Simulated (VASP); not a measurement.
# TiNb (Cmmm) in VASP: notebook

Runs on TiNb. Level: PBEsol. Tasks: single point.

Program: VASP 6.6.1. These are calculated values, not measurements. Logs are shortened: lines on timing, memory, paths and dates and some standing lists are left out, and cuts for length are marked.

## (1) The cell of the first run

Symmetry: Cmmm, No. 65, orthorhombic system. The conventional cell has a = 3.282 Å, b = 4.636 Å, c = 4.646 Å, α = 90.00°, β = 90.00°, γ = 90.00°. Ti (site symmetry mmm) has 6 Ti at 2.84 to 3.28 Å and 8 Nb at 2.84 to 3.28 Å within 3.7 Å. Within 3.7 Å of Nb (site symmetry mmm) lie 6 Nb at 2.84 to 3.28 Å and 8 Ti at 2.84 to 3.28 Å.

## (2) Single point, PBEsol

INCAR

```
SYSTEM = TiNb
PREC = Accurate
ENCUT = 520
EDIFF = 1E-7
ISMEAR = 0
SIGMA = 0.1
LREAL = .FALSE.
LASPH = .TRUE.
NELM = 100
ALGO = Normal
ISIF = 2
LWAVE = .FALSE.
LCHARG = .FALSE.
GGA = PS
NBANDS = 20
```

KPOINTS

```
regular mesh
0
G
  9 9 5
  0 0 0
```

POSCAR

```
TiNb
1.0
    1.6410040000     -2.3180450000      0.0000000000
    1.6410040000      2.3180450000      0.0000000000
    0.0000000000      0.0000000000      4.6459460000
Ti Nb
1 1
Direct
    0.5000000000      0.5000000000      0.5000000000
    0.0000000000      0.0000000000      0.0000000000
```

Potentials or basis: VASP PAW PBE potentials, release 64 (Ti_sv, Nb_sv).

On the command line:

```bash
cat potpaw_PBE.64/Ti_sv/POTCAR potpaw_PBE.64/Nb_sv/POTCAR > POTCAR
mpirun -np 1 vasp_std > vasp.out
```

OUTCAR:

```text
SYSTEM = TiNb
   PREC = Accurate
   ENCUT = 520
   EDIFF = 1E-7
   ISMEAR = 0
   LREAL = .FALSE.
   LASPH = .TRUE.
   NELM = 100
   ISIF = 2
   GGA = PS

 ion  position               nearest neighbor table
   1  0.500  0.500  0.500-   2 2.84   2 2.84   2 2.84   2 2.84
   2  0.000  0.000  0.000-   1 2.84   1 2.84   1 2.84   1 2.84

  LATTYP: Found a base centered orthorhombic cell.
 ALAT       =     3.2820080000
 B/A-ratio  =     1.4125773002
 C/A-ratio  =     1.4155803398

  Lattice vectors:

 A1 = (   1.6410040000,  -2.3180450000,   0.0000000000)
 A2 = (   1.6410040000,   2.3180450000,   0.0000000000)
 A3 = (   0.0000000000,   0.0000000000,   4.6459460000)

Analysis of symmetry for initial positions (statically):
=====================================================================
 Subroutine PRICEL returns:
 Original cell was already a primitive cell.

 Routine SETGRP: Setting up the symmetry group for a
 base centered orthorhombic supercell.

 Subroutine GETGRP returns: Found  8 space group operations
 (whereof  8 operations were pure point group operations)
 out of a pool of  8 trial point group operations.

The static configuration has the point symmetry D_2h.

Analysis of symmetry for dynamics (positions and initial velocities):
=====================================================================
 Subroutine PRICEL returns:
 Original cell was already a primitive cell.

 Routine SETGRP: Setting up the symmetry group for a
 base centered orthorhombic supercell.

 Subroutine GETGRP returns: Found  8 space group operations
 (whereof  8 operations were pure point group operations)
 out of a pool of  8 trial point group operations.

The dynamic configuration has the point symmetry D_2h.

 Subroutine INISYM returns: Found  8 space group operations
 (whereof  8 operations are pure point group operations),
 and found     1 'primitive' translations

----------------------------------------------------------------------------------------

                                     Primitive cell

  volume of cell :      35.3456

  direct lattice vectors                    reciprocal lattice vectors
     1.641004000 -2.318045000  0.000000000     0.304691518 -0.215699005  0.000000000
     1.641004000  2.318045000  0.000000000     0.304691518  0.215699005  0.000000000
     0.000000000  0.000000000  4.645946000     0.000000000  0.000000000  0.215241417

  length of vectors
     2.840110341  2.840110341  4.645946000     0.373313517  0.373313517  0.215241417

[... 79 lines left out ...]
   NELM   =    100;   NELMIN=  2; NELMDL= -5     # of ELM steps
   EDIFF  = 0.1E-06   stopping-criterion for ELM
   LREAL  =      F    real-space projection
   EDIFFG = 0.1E-05   stopping-criterion for IOM
   NSW    =      0    number of steps for IOM
   IBRION =     -1    ionic relax: 0-MD 1-quasi-New 2-CG
   NFREE  =      0    steps in history (QN), initial steepest desc. (CG)
   ISIF   =      2    stress and relaxation
   ISYM   =      2    0-nonsym 1-usesym 2-fastsym
   POTIM  = 0.5000    time-step for ionic-motion
   TEBEG  =    0.0;   TEEND  =   0.0 temperature during run
   PSTRESS=    0.0 pullay stress
   NELECT =      25.0000    total number of electrons
   NUPDOWN=      -1.0000    fix difference up-down
   EMIN   =  10.00;   EMAX   =-10.00  energy-range for DOS
   EFERMI =   0.00;   METHOD = LEGACY
   ISMEAR =     0;   SIGMA  =   0.10  broadening in eV -4-tet -1-fermi 0-gaus
   EFERMI_NEDOS =   21; number of points for ismear=-14 and -15
   IALGO  =     38    algorithm
   IMIX   =      4    mixing-type and parameters
     AMIX     =   0.40;   BMIX     =  1.00
     AMIX_MAG =   1.60;   BMIX_MAG =  1.00
  volume/ion in A,a.u.               =      17.67       119.26
  Fermi-wavevector in a.u.,A,eV,Ry     =   1.458623  2.756397 28.947483  2.127580
  Thomas-Fermi vector in A             =   2.575285
   LORBIT       =      0    0 simple, 1 ext, 2 COOP (PROOUT), +10 PAW based schemes
   GGA     = PS    functional components
   LHFCALC =     F    Hartree Fock is set to
   AEXX    =    0.0000 exact exchange contribution
   IVDW    =     0    specifies the selected vdW correction
   LEPSILON=     F    determine dielectric tensor
   LRPA    =     F    only Hartree local field effects (RPA)
 non-spin polarized calculation
 Gauss-broadening in eV      SIGMA  =   0.10
  energy-cutoff  :      520.00
  volume of cell :       35.35
 maximum number of plane-waves:       962
 NGX is ok and might be reduce to    24
   NGX = 11   NGY = 11   NGZ = 17

 number of electron      25.0000000 magnetization

 Free energy of the ion-electron system (eV)
  ---------------------------------------------------
  ext. energy  EPLUGINS =         0.00000000
  ---------------------------------------------------
  free energy    TOTEN  =       -19.21502958 eV

  energy without entropy =      -19.20084032  energy(sigma->0) =      -19.20793495

 E-fermi :   9.5577     XC(G=0): -12.1486

 val. band max:        9.5482443257   @ k =   0.2222   0.2222   0.0000
 cond. band min:       9.5768259968   @ k =  -0.3333   0.3333   0.2000
 fundamental gap:      0.0285816712
 Fermi energy:         9.5576596447

 k-point     1 :       0.0000    0.0000    0.0000
  band No.  band energies     occupation
      1     -46.7225      2.00000
      2     -44.5832      2.00000
      3     -23.1379      2.00000
      4     -22.8727      2.00000
      5     -22.7782      2.00000
      6     -20.6322      2.00000
[... 541 lines left out ...]
     19      15.5792      0.00000
     20      17.4706      0.00000

 [... further k-points ...]

------------------------ aborting loop because EDIFF is reached ----------------------------------------

  FORCE on cell =-STRESS in cart. coord.  units (eV):
  Direction    XX          YY          ZZ          XY          YZ          ZX
  --------------------------------------------------------------------------------------
  -------------------------------------------------------------------------------------
  Total       -1.3890050     -1.5134492     -1.2788847      0.0000000      0.0000000      0.0000000
  in kB      -62.9620330    -68.6029483    -57.9704044      0.0000000      0.0000000      0.0000000
  external PRESSURE =     -63.1784619 kB  Pullay stress =       0.0000000 kB

 VOLUME and BASIS-vectors are now :
 -----------------------------------------------------------------------------
  energy-cutoff  :      520.00
  volume of cell :       35.35
      direct lattice vectors                 reciprocal lattice vectors
     1.641004000 -2.318045000  0.000000000     0.304691518 -0.215699005  0.000000000
     1.641004000  2.318045000  0.000000000     0.304691518  0.215699005  0.000000000
     0.000000000  0.000000000  4.645946000     0.000000000  0.000000000  0.215241417

 POSITION                                       TOTAL-FORCE (eV/Angst)
 -----------------------------------------------------------------------------------
      1.64100      0.00000      2.32297         0.000000      0.000000      0.000000
      0.00000      0.00000      0.00000        -0.000000      0.000000      0.000000
 -----------------------------------------------------------------------------------
    total drift:                                0.000000      0.000000     -0.000000

  FREE ENERGIE OF THE ION-ELECTRON SYSTEM (eV)
  ---------------------------------------------------
  free  energy   TOTEN  =       -19.2150295753 eV

  energy  without entropy=      -19.2008403158  energy(sigma->0) =      -19.20793495
```

OSZICAR:

```text
N       E                     dE             d eps       ncg     rms          rms(c)
DAV:   1     0.288408133644E+03    0.28841E+03   -0.13161E+04  3000   0.143E+03
DAV:   2     0.568006068399E+01   -0.28273E+03   -0.27582E+03  3052   0.475E+02
DAV:   3    -0.198834451826E+02   -0.25564E+02   -0.24598E+02  5644   0.120E+02
DAV:   4    -0.211781730425E+02   -0.12947E+01   -0.12845E+01  3588   0.236E+01
DAV:   5    -0.212472949530E+02   -0.69122E-01   -0.69069E-01  4804   0.496E+00    0.120E+01
DAV:   6    -0.213920824853E+02   -0.14479E+00   -0.30722E+01  3372   0.417E+01    0.111E+01
DAV:   7    -0.194295012107E+02    0.19626E+01   -0.23565E+01  3788   0.220E+01    0.393E+00
DAV:   8    -0.191976804928E+02    0.23182E+00   -0.14774E+00  3368   0.861E+00    0.123E+00
DAV:   9    -0.192129443230E+02   -0.15264E-01   -0.12778E-01  4560   0.250E+00    0.714E-01
DAV:  10    -0.192155234627E+02   -0.25791E-02   -0.97578E-03  3520   0.981E-01    0.167E-01
DAV:  11    -0.192150438578E+02    0.47960E-03   -0.15112E-03  4640   0.367E-01    0.158E-01
DAV:  12    -0.192150396462E+02    0.42116E-05   -0.11217E-04  3472   0.896E-02    0.999E-02
DAV:  13    -0.192150300129E+02    0.96333E-05   -0.13992E-04  3300   0.102E-01    0.164E-02
DAV:  14    -0.192150295996E+02    0.41328E-06   -0.84095E-06  4688   0.266E-02    0.555E-03
DAV:  15    -0.192150294692E+02    0.13037E-06   -0.71090E-07  3584   0.641E-03    0.186E-03
DAV:  16    -0.192150296037E+02   -0.13444E-06   -0.13227E-07  2032   0.303E-03    0.905E-04
DAV:  17    -0.192150295753E+02    0.28428E-07   -0.15715E-08  1672   0.147E-03
   1 F= -.19215030E+02 E0= -.19207935E+02  d E =-.141893E-01
```

Run time: 86 s. Hardware: 1 thread of Intel Xeon 8259CL, shared host; peak memory 0.19 GiB.

What came out:

| Property | Result |
| --- | --- |
| Free energy | -19.2150 eV |
| Pressure | -6.3 GPa |
| Band gap on the k mesh | zero (an odd number of electrons rules out a gap without spin polarisation) |

Caveat: the cell stands under tension; the PAW data sets were made with another functional, which shifts forces and pressure a little.

## (3) Single point, PBEsol

This run uses another cell than the first one, of 18.38 Å³/atom.

INCAR

```
SYSTEM = TiNb
  PREC = Accurate
  ENCUT = 520
  EDIFF = 1E-7
  ISMEAR = 0
  SIGMA = 0.1
  LREAL = .FALSE.
  LASPH = .TRUE.
  NELM = 60
  ALGO = Normal
  ISIF = 2
  LWAVE = .FALSE.
  LCHARG = .TRUE.
  GGA = PS
  LELF = .TRUE.
  LVHAR = .TRUE.
  NBANDS = 20
```

KPOINTS is that of step 2.

POSCAR

```
TiNb
1.0
    1.6625986343     -2.3485490902      0.0000000000
    1.6625986343      2.3485490902      0.0000000000
    0.0000000000      0.0000000000      4.7070838795
Ti Nb
1 1
Direct
    0.5000000000      0.5000000000      0.5000000000
    0.0000000000      0.0000000000      0.0000000000
```

Potentials or basis: VASP PAW PBE potentials, release 64 (Ti_sv, Nb_sv).

On the command line:

```bash
cat potpaw_PBE.64/Ti_sv/POTCAR potpaw_PBE.64/Nb_sv/POTCAR > POTCAR
mpirun -np 1 vasp_std > vasp.out
```

It took 86 s on 1 thread of Intel Xeon 8259CL, shared host; peak memory 0.19 GiB.

The run converged. Its results:

| Property | Result |
| --- | --- |
| Free energy | -19.1394 eV |
| Pressure | -10.9 GPa |
| Band gap on the k mesh | zero (an odd number of electrons rules out a gap without spin polarisation) |

Stress tensor (GPa, compression positive):
```
-10.80   0.00   0.00
  0.00 -11.44   0.00
  0.00   0.00 -10.33
```

Levels at points of the mesh, in eV from the Fermi level:
| k point | band 10 | band 11 | band 12 | band 13 | band 14 | band 15 |
| --- | --- | --- | --- | --- | --- | --- |
| (0.00, 0.00, 0.00) | -3.06 | -1.09 | 0.70 | 0.71 | 0.72 | 1.53 |

Caveat: the cell stands under tension; the PAW data sets were made with another functional, which shifts forces and pressure a little.

## (4) Single point, PBEsol

This run uses another cell than the first one, of 19.09 Å³/atom.

INCAR

```
PREC = Accurate ; ENCUT = 520
EDIFF = 1E-6 ; ISMEAR = 0
SIGMA = 0.1 ; LREAL = F
LASPH = T ; NELM = 100
ALGO = Normal ; ISIF = 2
LWAVE = F ; LCHARG = T
GGA = PS ; LELF = T
LVHAR = T ; NBANDS = 20
```

KPOINTS

```
regular mesh
0
Gamma
  9 9 5
```

POSCAR

```
TiNb
1.0
    1.6836464210     -2.3782807160      0.0000000000
    1.6836464210      2.3782807160      0.0000000000
    0.0000000000      0.0000000000      4.7666735457
Ti Nb
1 1
Direct
    0.5000000000      0.5000000000      0.5000000000
    0.0000000000      0.0000000000      0.0000000000
```

On the command line:

```bash
cat potpaw_PBE.64/Ti_sv/POTCAR potpaw_PBE.64/Nb_sv/POTCAR > POTCAR
mpirun -np 1 vasp_std > vasp.out
```

It took 80 s on 1 thread of Intel Xeon 8259CL, shared host; peak memory 0.2 GiB.

The run converged. Its results:

| Property | Result |
| --- | --- |
| Free energy | -19.0273 eV |
| Pressure | -14.6 GPa |
| Band gap on the k mesh | zero (an odd number of electrons rules out a gap without spin polarisation) |

Stress tensor (GPa, compression positive):
```
-14.51   0.00   0.00
  0.00 -15.20   0.00
  0.00   0.00 -14.08
```

Levels at points of the mesh, in eV from the Fermi level:
```
           k point  band 9  band 10  band 11  band 12  band 13  band 14  band 15  band 16
(0.00, 0.00, 0.00)   -5.82    -2.94    -1.02     0.69     0.69     0.70     1.40     2.45
```

Caveat: the cell stands under tension; the PAW data sets were made with another functional, which shifts forces and pressure a little.

## (5) Summary

```csv
cell,gap on the mesh (eV),pressure (GPa)
"a = 2.840, b = 2.840, c = 4.646 Å, angles 90.0, 90.0, 109.4°, 2 atoms",none,-6.3
"a = 2.877, b = 2.877, c = 4.707 Å, angles 90.0, 90.0, 109.4°, 2 atoms",none,-10.9
"a = 2.914, b = 2.914, c = 4.767 Å, angles 90.0, 90.0, 109.4°, 2 atoms",none,-14.6
```

Alike in all rows: task single point; level PBEsol; potentials or basis VASP PAW PBE potentials, release 64 (Ti_sv, Nb_sv); no spin polarisation; k mesh 9 × 9 × 5; cutoff (eV) 520; smearing gaussian 0.1 eV.

Caveats: the cell stands under tension; the PAW data sets were made with another functional, which shifts forces and pressure a little.

Absolute energies hang on the potentials; compare differences alone.
